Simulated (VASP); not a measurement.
# How U changes RbMnBr3, part 3 of 4

What does DFT+U do to RbMnBr3? The start is a cell from a database of measured crystal structures.

VASP 6.6.1, plane waves and PAW; the level of theory is named at each step.

Still holding for the runs below: The magnetic state follows from one typed start and may not be the lowest.

So far, largest spin moment in the PAW sphere (μB): step 2 (series over U, start order fm, U 0) 4.36; step 3 (series over U, start order AFM, U 0) 4.33.

## (7) Series over U, start order AFM, U 3

This step: PBEsol, DFT+U (Mn d 3 eV), spin-polarised from an antiferromagnetic start; plane waves and PAW (Rb_pv, Br, Mn) (VASP 6.6.1).

INCAR

```
SYSTEM = RbMnBr3
PREC = Normal
ENCUT = 350
EDIFF = 1E-06
NELM = 150
ISMEAR = 0
SIGMA = 0.05
LREAL = .FALSE.
ALGO = Normal
GGA = PS
NBANDS = 45
ISPIN = 2
MAGMOM = 0 0 0 0 0 0 0 0 4 -4
LDAU = .TRUE.
LDAUTYPE = 2
LDAUL = -1 -1 2
LDAUU = 0 0 3
LDAUJ = 0 0 0
LDAUPRINT = 1
LASPH = .TRUE.
LMAXMIX = 4
LORBIT = 11
LWAVE = .FALSE.
LCHARG = .FALSE.
KPAR = 2
AMIX = 0.2
BMIX = 1E-04
AMIX_MAG = 0.8
BMIX_MAG = 1E-04
NEDOS = 1200
```

POSCAR

```
RbMnBr3
1.0
    7.5600000000      0.0000000000      0.0000000000
   -3.7800000000      6.5471520526      0.0000000000
    0.0000000000      0.0000000000      6.3500000000
Rb Br Mn
2 6 2
Direct
    0.6666666667      0.3333333333      0.2500000000
    0.3333333333      0.6666666667      0.7500000000
    0.3299999999      0.1650000000      0.7500000000
    0.1650000000      0.8350000000      0.2500000000
    0.8350000000      0.6700000001      0.7500000000
    0.6700000001      0.8350000000      0.2500000000
    0.8350000000      0.1650000000      0.7500000000
    0.1650000000      0.3299999999      0.2500000000
    0.0000000000      0.0000000000      0.5000000000
    0.0000000000      0.0000000000      0.0000000000
```

KPOINTS

```
Automatic mesh
0
Gamma
3 3 3
0 0 0
```

The projector-augmented-wave data sets are Rb_pv, Br and Mn (PBE family, release 64).

Run with:

```sh
$ mpirun -np 2 vasp_std
```

What it wrote:

```text
[... set-up lines as in an earlier step ...]
 entering main loop
       N       E                     dE             d eps       ncg     rms          rms(c)
DAV:   1     0.519167893837E+03    0.51917E+03   -0.21602E+04  1080   0.992E+02
DAV:   2     0.463441780112E+02   -0.47282E+03   -0.45707E+03  1136   0.285E+02
DAV:   3    -0.382232211291E+02   -0.84567E+02   -0.83356E+02  1512   0.116E+02
DAV:   4    -0.431928431771E+02   -0.49696E+01   -0.49503E+01  1536   0.359E+01
[...]
DAV:  14    -0.423050504403E+02   -0.19035E-04   -0.56791E-05  1627   0.537E-02    0.482E-02
DAV:  15    -0.423050572086E+02   -0.67683E-05   -0.11056E-05  1208   0.155E-02    0.143E-02
DAV:  16    -0.423050569377E+02    0.27089E-06   -0.25269E-06   966   0.822E-03
   1 F= -.42305057E+02 E0= -.42305057E+02  d E =-.147833E-10  mag=     0.0000
```

Run time: 24 s. Hardware: 2 MPI ranks of Intel Xeon 6975P-C (Granite Rapids), shared host; peak memory 0.52 GiB; 46 s of CPU time.

Parts of OUTCAR (step 7):

```text
  Total       -1.7089749     -1.7089749     -0.4355571      0.0000000     -0.0000000      0.0000000
  in kB       -8.7116077     -8.7116077     -2.2202798      0.0000000     -0.0000000      0.0000000
  external PRESSURE =      -6.5478317 kB  Pullay stress =       0.0000000 kB

 POSITION                                       TOTAL-FORCE (eV/Angst)
 -----------------------------------------------------------------------------------
      3.78000      2.18238      1.58750        -0.000000     -0.000000      0.000000
     -0.00000      4.36477      4.76250        -0.000000      0.000000      0.000000
      1.87110      1.08028      4.76250        -0.097068     -0.056042      0.000000
     -1.90890      5.46687      1.58750        -0.097068      0.056042      0.000000
      3.78000      4.38659      4.76250        -0.000000      0.112084      0.000000
      1.90890      5.46687      1.58750         0.097068      0.056042     -0.000000
      5.68890      1.08028      4.76250         0.097068     -0.056042      0.000000
      0.00000      2.16056      1.58750         0.000000     -0.112084     -0.000000
      0.00000      0.00000      3.17500        -0.000000      0.000000      0.000000
      0.00000      0.00000      0.00000        -0.000000      0.000000      0.000000
 -----------------------------------------------------------------------------------
    total drift:                               -0.000001      0.000000     -0.000000

  FREE ENERGIE OF THE ION-ELECTRON SYSTEM (eV)
  ---------------------------------------------------
  free  energy   TOTEN  =       -42.3050569377 eV

  energy  without entropy=      -42.3050569377  energy(sigma->0) =      -42.30505694

 magnetization (x)
# of ion       s       p       d       tot
------------------------------------------
    1        0.000   0.000   0.000   0.000
    2        0.000   0.000   0.000   0.000
    3        0.000   0.000   0.000   0.000
    4        0.000   0.000   0.000   0.000
    5        0.000   0.000   0.000   0.000
    6        0.000   0.000   0.000   0.000
    7        0.000   0.000   0.000   0.000
    8        0.000   0.000   0.000   0.000
    9        0.033   0.026   4.464   4.523
   10       -0.033  -0.026  -4.464  -4.523
--------------------------------------------------
tot          0.000   0.000  -0.000  -0.000

[... 2 parts as in an earlier step ...]

[... 1 further part left out ...]
[key lines of the parts left out:]
E-fermi :  -0.2934
```

Spin moment in the PAW sphere by atom:

| atom | spin moment in the PAW sphere (μB) |
| --- | --- |
| Rb1 | 0.00 |
| Rb2 | 0.00 |
| Br3 | 0.00 |
| Br4 | 0.00 |
| Br5 | 0.00 |
| Br6 | 0.00 |
| Br7 | 0.00 |
| Br8 | 0.00 |
| Mn9 | 4.52 |
| Mn10 | -4.52 |

Energy at zero smearing: -42.30506 eV.

The run ends at a pressure of -0.65 GPa, with forces up to 0.11 eV/Å.

## (8) Series over U, start order fm, U 4

This step: PBEsol, DFT+U (Mn d 4 eV), spin-polarised from a ferromagnetic start; plane waves and PAW (Rb_pv, Br, Mn) (VASP 6.6.1).

Edit INCAR of step 7 so:

```diff
@@ -12,3 +12,3 @@
 ISPIN = 2
-MAGMOM = 0 0 0 0 0 0 0 0 4 -4
+MAGMOM = 0 0 0 0 0 0 0 0 4 4
 LDAU = .TRUE.
@@ -16,3 +16,3 @@
 LDAUL = -1 -1 2
-LDAUU = 0 0 3
+LDAUU = 0 0 4
 LDAUJ = 0 0 0
```

POSCAR is that of step 7.

KPOINTS is that of step 7.

Run with:

```sh
$ mpirun -np 2 vasp_std
```

What it wrote:

```text
[... set-up lines as in an earlier step ...]
 entering main loop
       N       E                     dE             d eps       ncg     rms          rms(c)
DAV:   1     0.520379234900E+03    0.52038E+03   -0.21719E+04  1080   0.995E+02
DAV:   2     0.331547848617E+02   -0.48722E+03   -0.47181E+03  1229   0.286E+02
DAV:   3    -0.382550018859E+02   -0.71410E+02   -0.67710E+02  1456   0.108E+02
DAV:   4    -0.422642454216E+02   -0.40092E+01   -0.39915E+01  1536   0.321E+01
[...]
DAV:  14    -0.417756322382E+02   -0.12640E-04   -0.36673E-05  1531   0.389E-02    0.570E-02
DAV:  15    -0.417756440247E+02   -0.11787E-04   -0.22015E-05  1268   0.200E-02    0.127E-02
DAV:  16    -0.417756438135E+02    0.21118E-06   -0.20543E-06   937   0.865E-03
   1 F= -.41775644E+02 E0= -.41775644E+02  d E =-.237598E-11  mag=    10.0000
```

The job ended after 24 s (2 MPI ranks; peak memory 0.53 GiB).

OUTCAR, selected parts (step 8):

```text
  Total       -1.3286893     -1.3286893      0.6310239      0.0000000     -0.0000000     -0.0000000
  in kB       -6.7730780     -6.7730780      3.2166846      0.0000000     -0.0000000     -0.0000000
  external PRESSURE =      -3.4431571 kB  Pullay stress =       0.0000000 kB

 POSITION                                       TOTAL-FORCE (eV/Angst)
 -----------------------------------------------------------------------------------
      3.78000      2.18238      1.58750        -0.000000     -0.000000      0.000000
     -0.00000      4.36477      4.76250        -0.000000      0.000000      0.000000
      1.87110      1.08028      4.76250        -0.051855     -0.029939      0.000000
     -1.90890      5.46687      1.58750        -0.051855      0.029939      0.000000
      3.78000      4.38659      4.76250        -0.000000      0.059878     -0.000000
      1.90890      5.46687      1.58750         0.051855      0.029939      0.000000
      5.68890      1.08028      4.76250         0.051855     -0.029939      0.000000
      0.00000      2.16056      1.58750        -0.000000     -0.059878      0.000000
      0.00000      0.00000      3.17500        -0.000000      0.000000      0.000000
      0.00000      0.00000      0.00000        -0.000000      0.000000      0.000000
 -----------------------------------------------------------------------------------
    total drift:                               -0.000001      0.000000     -0.000000

  FREE ENERGIE OF THE ION-ELECTRON SYSTEM (eV)
  ---------------------------------------------------
  free  energy   TOTEN  =       -41.7756438135 eV

  energy  without entropy=      -41.7756438135  energy(sigma->0) =      -41.77564381

 magnetization (x)
# of ion       s       p       d       tot
------------------------------------------
    1        0.001   0.002   0.001   0.004
    2        0.001   0.002   0.001   0.004
    3        0.004   0.034   0.003   0.041
    4        0.004   0.034   0.003   0.041
    5        0.004   0.034   0.003   0.041
    6        0.004   0.034   0.003   0.041
    7        0.004   0.034   0.003   0.041
    8        0.004   0.034   0.003   0.041
    9        0.031   0.025   4.525   4.581
   10        0.031   0.025   4.525   4.581
--------------------------------------------------
tot          0.092   0.257   9.070   9.419

[... 2 parts as in an earlier step ...]

[... 1 further part left out ...]
[key lines of the parts left out:]
E-fermi :  -0.1098
```

Spin moment in the PAW sphere by atom:

| atom | spin moment in the PAW sphere (μB) |
| --- | --- |
| Rb1 | 0.00 |
| Rb2 | 0.00 |
| Br3 | 0.04 |
| Br4 | 0.04 |
| Br5 | 0.04 |
| Br6 | 0.04 |
| Br7 | 0.04 |
| Br8 | 0.04 |
| Mn9 | 4.58 |
| Mn10 | 4.58 |

Energy at zero smearing: -41.77564 eV.

The run ends at a pressure of -0.34 GPa, with forces up to 0.060 eV/Å.

## (9) Series over U, start order AFM, U 4

This step: PBEsol, DFT+U (Mn d 4 eV), spin-polarised from an antiferromagnetic start; plane waves and PAW (Rb_pv, Br, Mn) (VASP 6.6.1).

Edit INCAR of step 8 so:

```diff
@@ -12,3 +12,3 @@
 ISPIN = 2
-MAGMOM = 0 0 0 0 0 0 0 0 4 4
+MAGMOM = 0 0 0 0 0 0 0 0 4 -4
 LDAU = .TRUE.
```

POSCAR is that of step 8.

KPOINTS is that of step 8.

Run with:

```sh
$ mpirun -np 2 vasp_std
```

What it wrote:

```text
[... set-up lines as in an earlier step ...]
 entering main loop
       N       E                     dE             d eps       ncg     rms          rms(c)
DAV:   1     0.520168423876E+03    0.52017E+03   -0.21617E+04  1080   0.992E+02
DAV:   2     0.501618466079E+02   -0.47001E+03   -0.45492E+03  1104   0.284E+02
DAV:   3    -0.371079611332E+02   -0.87270E+02   -0.86010E+02  1480   0.120E+02
DAV:   4    -0.423683964585E+02   -0.52604E+01   -0.52385E+01  1520   0.377E+01
[...]
DAV:  14    -0.418359196211E+02   -0.20629E-04   -0.59243E-05  1336   0.375E-02    0.497E-02
DAV:  15    -0.418359243584E+02   -0.47373E-05   -0.11230E-05  1416   0.171E-02    0.101E-02
DAV:  16    -0.418359247984E+02   -0.44002E-06   -0.14218E-06   896   0.726E-03
   1 F= -.41835925E+02 E0= -.41835925E+02  d E =-.202725E-10  mag=     0.0000
```

Elapsed: 24 s, on 2 MPI ranks; peak memory 0.53 GiB.

From OUTCAR (step 9):

```text
  Total       -1.4337707     -1.4337707      0.0437587      0.0000000      0.0000000      0.0000000
  in kB       -7.3087370     -7.3087370      0.2230628      0.0000000      0.0000000      0.0000000
  external PRESSURE =      -4.7981371 kB  Pullay stress =       0.0000000 kB

 POSITION                                       TOTAL-FORCE (eV/Angst)
 -----------------------------------------------------------------------------------
      3.78000      2.18238      1.58750        -0.000000      0.000000      0.000000
     -0.00000      4.36477      4.76250        -0.000000      0.000000      0.000000
      1.87110      1.08028      4.76250        -0.059719     -0.034479     -0.000000
     -1.90890      5.46687      1.58750        -0.059719      0.034479     -0.000000
      3.78000      4.38659      4.76250        -0.000000      0.068958     -0.000000
      1.90890      5.46687      1.58750         0.059719      0.034479      0.000000
      5.68890      1.08028      4.76250         0.059719     -0.034479      0.000000
      0.00000      2.16056      1.58750        -0.000000     -0.068958      0.000000
      0.00000      0.00000      3.17500        -0.000000      0.000000      0.000000
      0.00000      0.00000      0.00000        -0.000000      0.000000      0.000000
 -----------------------------------------------------------------------------------
    total drift:                               -0.000001      0.000000     -0.000000

  FREE ENERGIE OF THE ION-ELECTRON SYSTEM (eV)
  ---------------------------------------------------
  free  energy   TOTEN  =       -41.8359247984 eV

  energy  without entropy=      -41.8359247984  energy(sigma->0) =      -41.83592480

 magnetization (x)
# of ion       s       p       d       tot
------------------------------------------
    1        0.000   0.000   0.000   0.000
    2        0.000   0.000   0.000   0.000
    3        0.000   0.000   0.000   0.000
    4        0.000   0.000   0.000   0.000
    5        0.000   0.000   0.000   0.000
    6        0.000   0.000   0.000   0.000
    7        0.000   0.000   0.000   0.000
    8        0.000   0.000   0.000   0.000
    9        0.033   0.027   4.514   4.574
   10       -0.033  -0.027  -4.514  -4.574
--------------------------------------------------
tot         -0.000   0.000  -0.000  -0.000

[... 2 parts as in an earlier step ...]

[... 1 further part left out ...]
[key lines of the parts left out:]
E-fermi :  -0.4056
```

Energy at zero smearing: -41.83592 eV.

The run ends at a pressure of -0.48 GPa, with forces up to 0.069 eV/Å.

## (10) Series over U, start order fm, U 4 (run 2)

This step: PBEsol, DFT+U (Mn d 4 eV), spin-polarised from a ferromagnetic start; plane waves and PAW (Rb_pv, Br, Mn) (VASP 6.6.1).

Edit INCAR of step 9 so:

```diff
@@ -12,8 +12,8 @@
 ISPIN = 2
-MAGMOM = 0 0 0 0 0 0 0 0 4 -4
+MAGMOM = 0 0 0 0 0 0 0 0 4 4
 LDAU = .TRUE.
-LDAUTYPE = 2
+LDAUTYPE = 1
 LDAUL = -1 -1 2
 LDAUU = 0 0 4
-LDAUJ = 0 0 0
+LDAUJ = 0 0 0.9
 LDAUPRINT = 1
```

POSCAR is that of step 9.

KPOINTS is that of step 9.

Run with:

```sh
$ mpirun -np 2 vasp_std
```

What it wrote:

```text
[... set-up lines as in an earlier step ...]
 entering main loop
       N       E                     dE             d eps       ncg     rms          rms(c)
DAV:   1     0.519676411779E+03    0.51968E+03   -0.21696E+04  1080   0.995E+02
DAV:   2     0.319162486406E+02   -0.48776E+03   -0.47210E+03  1229   0.286E+02
DAV:   3    -0.389049531312E+02   -0.70821E+02   -0.66679E+02  1440   0.107E+02
DAV:   4    -0.429626854299E+02   -0.40577E+01   -0.40366E+01  1528   0.324E+01
[...]
DAV:  14    -0.421874872998E+02   -0.14744E-04   -0.32740E-05  1536   0.439E-02    0.554E-02
DAV:  15    -0.421874984828E+02   -0.11183E-04   -0.18440E-05  1270   0.183E-02    0.132E-02
DAV:  16    -0.421874981254E+02    0.35742E-06   -0.16695E-06   860   0.823E-03
   1 F= -.42187498E+02 E0= -.42187498E+02  d E =-.856269E-11  mag=    10.0000
```

It took 24 s on 2 MPI ranks; peak memory 0.52 GiB; 46 s of CPU time.

OUTCAR, selected parts (step 10):

```text
  Total       -1.5521364     -1.5521364      0.2787532      0.0000000      0.0000000      0.0000000
  in kB       -7.9121138     -7.9121138      1.4209623      0.0000000      0.0000000      0.0000000
  external PRESSURE =      -4.8010885 kB  Pullay stress =       0.0000000 kB

 POSITION                                       TOTAL-FORCE (eV/Angst)
 -----------------------------------------------------------------------------------
      3.78000      2.18238      1.58750         0.000000     -0.000000      0.000000
     -0.00000      4.36477      4.76250         0.000000     -0.000000      0.000000
      1.87110      1.08028      4.76250        -0.083105     -0.047981      0.000000
     -1.90890      5.46687      1.58750        -0.083105      0.047981      0.000000
      3.78000      4.38659      4.76250         0.000000      0.095961     -0.000000
      1.90890      5.46687      1.58750         0.083105      0.047981      0.000000
      5.68890      1.08028      4.76250         0.083105     -0.047981     -0.000000
      0.00000      2.16056      1.58750        -0.000000     -0.095961      0.000000
      0.00000      0.00000      3.17500         0.000000     -0.000000      0.000000
      0.00000      0.00000      0.00000         0.000000     -0.000000      0.000000
 -----------------------------------------------------------------------------------
    total drift:                               -0.000001      0.000000     -0.000000

  FREE ENERGIE OF THE ION-ELECTRON SYSTEM (eV)
  ---------------------------------------------------
  free  energy   TOTEN  =       -42.1874981254 eV

  energy  without entropy=      -42.1874981254  energy(sigma->0) =      -42.18749813

 magnetization (x)
# of ion       s       p       d       tot
------------------------------------------
    1        0.001   0.002   0.002   0.005
    2        0.001   0.002   0.002   0.005
    3        0.005   0.040   0.003   0.048
    4        0.005   0.040   0.003   0.048
    5        0.005   0.040   0.003   0.048
    6        0.005   0.040   0.003   0.048
    7        0.005   0.040   0.003   0.048
    8        0.005   0.040   0.003   0.048
    9        0.031   0.025   4.482   4.537
   10        0.031   0.025   4.482   4.537
--------------------------------------------------
tot          0.093   0.295   8.986   9.374

[... 2 parts as in an earlier step ...]

[... 1 further part left out ...]
[key lines of the parts left out:]
E-fermi :   0.0025
```

Spin moment in the PAW sphere by atom:

| atom | spin moment in the PAW sphere (μB) |
| --- | --- |
| Rb1 | 0.01 |
| Rb2 | 0.01 |
| Br3 | 0.05 |
| Br4 | 0.05 |
| Br5 | 0.05 |
| Br6 | 0.05 |
| Br7 | 0.05 |
| Br8 | 0.05 |
| Mn9 | 4.54 |
| Mn10 | 4.54 |

Energy at zero smearing: -42.18750 eV.

The run ends at a pressure of -0.48 GPa, with forces up to 0.096 eV/Å.

[end of part 3 of 4]

[Lines on the potential files, build, host, timing and source positions are cut from VASP's logs without a mark.]

[Logs are printed without paths, hosts, clocks, repeated set-up lines and the standing remarks that a program may print on its own settings, such as how far it seeks lower states.]

[Hosts, paths, dates, database ids (printed as entryN), source tags and the programs' standing remarks are cut or masked in the printed files.]

[Runs that stopped without an error message from VASP are left out.]

[In band tables of VASP the shares of atoms and orbitals are scaled to a sum of 1 inside the atoms' spheres.]
